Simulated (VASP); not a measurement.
# LiRh (P-6m2) in VASP: notebook, part 2 of 2

VASP 6.6.1.

## Step 5: Single point, PBEsol (12.14 Å³/atom)

This run uses another cell than the first one, of 12.14 Å³/atom.

The input, INCAR:

```
SYSTEM = LiRh
PREC     = Accurate       ! precision mode
ENCUT    = 520            ! plane-wave cutoff, eV
EDIFF    = 1E-6           ! SCF threshold, eV
ISMEAR   = 0              ! smearing method
SIGMA    = 0.1            ! smearing width, eV
LREAL    = .FALSE.        ! projectors in reciprocal space
LASPH    = .TRUE.         ! aspherical terms in the spheres
NELM     = 100            ! most SCF steps
ALGO     = Normal         ! electronic algorithm
ISIF     = 2              ! what is computed and relaxed
LWAVE    = .FALSE.        ! write WAVECAR
LCHARG   = .FALSE.        ! write CHGCAR
GGA      = PS             ! functional
NBANDS   = 16             ! bands
```

The input, KPOINTS:

```
regular mesh
0
G
  18 18 10
  0 0 0
```

The input, POSCAR:

```
LiRh
1.0
    2.5898244868      0.0000000000      0.0000000000
   -1.2949122434      2.2428537969      0.0000000000
    0.0000000000      0.0000000000      4.1797434412
Li Rh
1 1
Direct
    0.0000000000      0.0000000000      0.5000000000
    0.6666666667      0.3333333333      0.0000000000
```

Command:

```
cat potpaw_PBE.64/Li_sv/POTCAR potpaw_PBE.64/Rh_pv/POTCAR > POTCAR
mpirun -np 1 vasp_std > vasp.out
```

Run time: 71 s. Hardware: 1 thread of Intel Xeon 8259CL, shared host; peak memory 0.2 GiB.

Results (log left out):

| Item | Value |
| --- | --- |
| Free energy | -10.3413 eV |
| Band gap on the k mesh | zero (bands 9 and 10 overlap by 2.05 eV) |

Levels at points of the mesh, in eV from the Fermi level:
| k point | band 5 | band 6 | band 7 | band 8 | band 9 | band 10 | band 11 | band 12 | band 13 | band 14 |
| --- | --- | --- | --- | --- | --- | --- | --- | --- | --- | --- |
| (0.00, 0.00, 0.00) | -6.29 | -3.90 | -2.30 | -2.30 | 0.34 | 0.34 | 0.83 | 8.50 | 17.78 | 19.13 |
| (0.50, 0.00, 0.00) | -5.34 | -3.94 | -2.21 | -0.45 | 1.61 | 1.76 | 5.36 | 8.49 | 10.91 | 12.96 |
| (0.00, 0.00, 0.50) | -6.07 | -2.59 | -2.29 | -2.29 | -2.00 | 0.30 | 0.30 | 12.83 | 16.05 | 17.94 |
| (0.50, 0.00, 0.50) | -5.31 | -4.12 | -0.73 | -0.56 | 1.76 | 1.84 | 2.50 | 9.08 | 9.25 | 15.29 |

Caveat: the cutoff is under 1.25 times the usual one of these potentials, so pressure, stress and relaxed cells hold a basis-set (Pulay) error; the PAW data sets were made with another functional, which shifts forces and pressure a little.

## Step 6: Single point, PBEsol (12.53 Å³/atom)

This run uses another cell than the first one, of 12.53 Å³/atom.

The input, INCAR:

```
ALGO = Normal ; EDIFF = 1E-6
ENCUT = 520 ; GGA = PS
ISIF = 2 ; ISMEAR = 0
LASPH = True ; LCHARG = False
LREAL = False ; LWAVE = False
NBANDS = 16 ; NELM = 100
PREC = Accurate ; SIGMA = 0.1
```

The input, KPOINTS:

```
k-points
0
Gamma
  18 18 10
```

The input, POSCAR:

```
LiRh
1.0
    2.6077892250      0.0000000000      0.0000000000
   -1.3038946125      2.2584117165      0.0000000000
    0.0000000000      0.0000000000      4.2539188239
Li Rh
1 1
Direct
    0.0000000000      0.0000000000      0.5000000000
    0.6666666667      0.3333333333      0.0000000000
```

Potentials or basis: VASP PAW PBE potentials, release 64 (Li_sv, Rh_pv).

Command:

```
cat potpaw_PBE.64/Li_sv/POTCAR potpaw_PBE.64/Rh_pv/POTCAR > POTCAR
mpirun -np 1 vasp_std > vasp.out
```

OUTCAR:

```text
EDIFF = 1E-6
   ENCUT = 520
   GGA = PS
   ISIF = 2
   ISMEAR = 0
   LASPH = True
   LREAL = False
   NELM = 100
   PREC = Accurate

 ion  position               nearest neighbor table
   1  0.000  0.000  0.500-   2 2.61   2 2.61   2 2.61   2 2.61   2 2.61   2 2.61
   2  0.667  0.333  0.000-   1 2.61   1 2.61   1 2.61   1 2.61   1 2.61   1 2.61

  LATTYP: Found a hexagonal cell.
 ALAT       =     2.6077892250
 C/A-ratio  =     1.6312356778

  Lattice vectors:

 A1 = (   2.6077892250,   0.0000000000,   0.0000000000)
 A2 = (  -1.3038946125,   2.2584117165,   0.0000000000)
 A3 = (   0.0000000000,   0.0000000000,   4.2539188239)

Analysis of symmetry for initial positions (statically):
=====================================================================
 Subroutine PRICEL returns:
 Original cell was already a primitive cell.

 Routine SETGRP: Setting up the symmetry group for a
 hexagonal supercell.

 Subroutine GETGRP returns: Found 12 space group operations
 (whereof 12 operations were pure point group operations)
 out of a pool of 24 trial point group operations.

The static configuration has the point symmetry D_3h.

Analysis of symmetry for dynamics (positions and initial velocities):
=====================================================================
 Subroutine PRICEL returns:
 Original cell was already a primitive cell.

 Routine SETGRP: Setting up the symmetry group for a
 hexagonal supercell.

 Subroutine GETGRP returns: Found 12 space group operations
 (whereof 12 operations were pure point group operations)
 out of a pool of 24 trial point group operations.

The dynamic configuration has the point symmetry D_3h.

 Subroutine INISYM returns: Found 12 space group operations
 (whereof 12 operations are pure point group operations),
 and found     1 'primitive' translations

----------------------------------------------------------------------------------------

                                     Primitive cell

[... 111 lines left out ...]
  volume/ion in A,a.u.               =      12.53        84.53
  Fermi-wavevector in a.u.,A,eV,Ry     =   1.466259  2.770828 29.251381  2.149916
  Thomas-Fermi vector in A             =   2.582018
   LORBIT       =      0    0 simple, 1 ext, 2 COOP (PROOUT), +10 PAW based schemes
   GGA     = PS    functional components
   LHFCALC =     F    Hartree Fock is set to
   AEXX    =    0.0000 exact exchange contribution
   IVDW    =     0    specifies the selected vdW correction
   LEPSILON=     F    determine dielectric tensor
   LRPA    =     F    only Hartree local field effects (RPA)
 non-spin polarized calculation
 Gauss-broadening in eV      SIGMA  =   0.10
  energy-cutoff  :      520.00
  volume of cell :       25.05
 maximum number of plane-waves:       699
 NGX is ok and might be reduce to    20
   NGX =  9   NGY =  9   NGZ = 15

 number of electron      17.9999995 magnetization

 Free energy of the ion-electron system (eV)
  ---------------------------------------------------
  ext. energy  EPLUGINS =         0.00000000
  ---------------------------------------------------
  free energy    TOTEN  =       -10.37036268 eV

  energy without entropy =      -10.36449374  energy(sigma->0) =      -10.36742821

 E-fermi :   7.0680     XC(G=0): -11.6714

 val. band max:        7.0667684056   @ k =   0.1111   0.1111   0.1000
 cond. band min:       7.0723904765   @ k =   0.1111   0.1111   0.0000
 fundamental gap:      0.0056220710
 Fermi energy:         7.0679766463

 k-point     1 :       0.0000    0.0000    0.0000
  band No.  band energies     occupation
      1     -38.6673      2.00000
      2     -38.6057      2.00000
      3     -38.6057      2.00000
      4     -37.4080      2.00000
      5       0.8787      2.00000
      6       3.2612      2.00000
[... 433 lines left out ...]
      3     -38.5549      2.00000
      4     -37.3290      2.00000
      5       2.3354      2.00000
      6       3.4455      2.00000
[... 8 lines left out ...]
     15      20.5508      0.00000
     16      23.0898      0.00000

 [... further k-points ...]

------------------------ aborting loop because EDIFF is reached ----------------------------------------

  FORCE on cell =-STRESS in cart. coord.  units (eV):
  Direction    XX          YY          ZZ          XY          YZ          ZX
  --------------------------------------------------------------------------------------
  -------------------------------------------------------------------------------------
  Total        0.5605733      0.5605733      0.5887134      0.0000000     -0.0000000     -0.0000000
  in kB       35.8490968     35.8490967     37.6486739      0.0000000     -0.0000000     -0.0000000
  external PRESSURE =      36.4489558 kB  Pullay stress =       0.0000000 kB

 VOLUME and BASIS-vectors are now :
 -----------------------------------------------------------------------------
  energy-cutoff  :      520.00
  volume of cell :       25.05
      direct lattice vectors                 reciprocal lattice vectors
     2.607789225  0.000000000  0.000000000     0.383466574  0.221394530  0.000000000
    -1.303894612  2.258411716  0.000000000     0.000000000  0.442789060  0.000000000
     0.000000000  0.000000000  4.253918824     0.000000000  0.000000000  0.235077358

 POSITION                                       TOTAL-FORCE (eV/Angst)
 -----------------------------------------------------------------------------------
      0.00000      0.00000      2.12696        -0.000000      0.000000      0.000000
      1.30389      0.75280      0.00000         0.000000      0.000000      0.000000
 -----------------------------------------------------------------------------------
    total drift:                                0.000000     -0.000000      0.000000

  FREE ENERGIE OF THE ION-ELECTRON SYSTEM (eV)
  ---------------------------------------------------
  free  energy   TOTEN  =       -10.3703626822 eV

  energy  without entropy=      -10.3644937411  energy(sigma->0) =      -10.36742821
```

OSZICAR:

```text
N       E                     dE             d eps       ncg     rms          rms(c)
DAV:   1     0.143895627378E+03    0.14390E+03   -0.11000E+04  7104   0.126E+03
DAV:   2    -0.610284218131E+01   -0.15000E+03   -0.14492E+03  8200   0.348E+02
DAV:   3    -0.110594033761E+02   -0.49566E+01   -0.48542E+01 11656   0.546E+01
DAV:   4    -0.112308846325E+02   -0.17148E+00   -0.17143E+00  7872   0.833E+00
DAV:   5    -0.112327441999E+02   -0.18596E-02   -0.18595E-02  9560   0.815E-01    0.999E+00
DAV:   6    -0.105243689612E+02    0.70838E+00   -0.36357E+00  8568   0.251E+01    0.262E+00
DAV:   7    -0.103835112226E+02    0.14086E+00   -0.38081E-01  8408   0.629E+00    0.147E+00
DAV:   8    -0.103706881598E+02    0.12823E-01   -0.15157E-02  8992   0.109E+00    0.346E-01
DAV:   9    -0.103703259392E+02    0.36222E-03   -0.19732E-03  9152   0.356E-01    0.860E-02
DAV:  10    -0.103703587293E+02   -0.32790E-04   -0.13181E-04  7936   0.113E-01    0.147E-02
DAV:  11    -0.103703634162E+02   -0.46869E-05   -0.10396E-05  9880   0.280E-02    0.479E-03
DAV:  12    -0.103703626822E+02    0.73400E-06   -0.60596E-07  6272   0.782E-03
   1 F= -.10370363E+02 E0= -.10367428E+02  d E =-.586894E-02
```

stdout:

```text
POSCAR found type information on POSCAR LiRh
 POSCAR found :  2 types and       2 ions
 scaLAPACK will be used
 -----------------------------------------------------------------------------
|                                                                             |
|                                                                             |
|     You enforced a specific xc type in the INCAR file but a different       |
|     I HOPE YOU KNOW WHAT YOU ARE DOING!                                     |
|                                                                             |
 -----------------------------------------------------------------------------

 LDA part: xc-table for (Slater+PW92), standard interpolation
 POSCAR, INCAR and KPOINTS ok, starting setup
 FFT: planning ... GRIDC
 FFT: planning ... GRID_SOFT
 FFT: planning ... GRID
 WAVECAR not read
 entering main loop
```

It took 71 s on 1 thread of Intel Xeon 8259CL, shared host; peak memory 0.2 GiB.

Results:

```
Free energy            : -10.3704 eV
Band gap on the k mesh : zero (bands 9 and 10 overlap by 1.96 eV)
```

Levels at points of the mesh, in eV from the Fermi level:
```tsv
k point	band 7	band 8	band 9	band 10	band 11	band 12
(0.00, 0.00, 0.00)	-2.23	-2.23	0.33	0.33	0.73	8.06
(0.50, 0.00, 0.00)	-2.11	-0.44	1.59	1.69	5.18	8.29
(0.00, 0.00, 0.50)	-2.22	-2.22	-2.03	0.29	0.29	12.45
(0.50, 0.00, 0.50)	-0.73	-0.53	1.69	1.82	2.46	8.82
```

Caveat: the cutoff is under 1.25 times the usual one of these potentials, so pressure, stress and relaxed cells hold a basis-set (Pulay) error; the PAW data sets were made with another functional, which shifts forces and pressure a little.

## Step 7: Summary

| task | cell | cutoff (eV) | gap on the mesh (eV) |
| --- | --- | --- | --- |
| relaxation of shape and atoms at fixed volume | relaxed from a = 2.669, b = 2.669, c = 4.438 Å, angles 90.0, 90.0, 120.0°, 2 atoms | 600 | none |
| single point | a = 2.553, b = 2.553, c = 4.026 Å, angles 90.0, 90.0, 120.0°, 2 atoms | 520 | none |
| single point | a = 2.572, b = 2.572, c = 4.104 Å, angles 90.0, 90.0, 120.0°, 2 atoms | 520 | none |
| single point | a = 2.590, b = 2.590, c = 4.180 Å, angles 90.0, 90.0, 120.0°, 2 atoms | 520 | none |
| single point | a = 2.608, b = 2.608, c = 4.254 Å, angles 90.0, 90.0, 120.0°, 2 atoms | 520 | none |

Alike in all rows: level PBEsol; potentials or basis VASP PAW PBE potentials, release 64 (Li_sv, Rh_pv); no spin polarisation; k mesh 18 × 18 × 10; smearing gaussian 0.1 eV.

Caveats: the cutoff is under 1.25 times the usual one of these potentials, so pressure, stress and relaxed cells hold a basis-set (Pulay) error; the PAW data sets were made with another functional, which shifts forces and pressure a little.

Absolute energies hang on the potentials; compare differences alone.
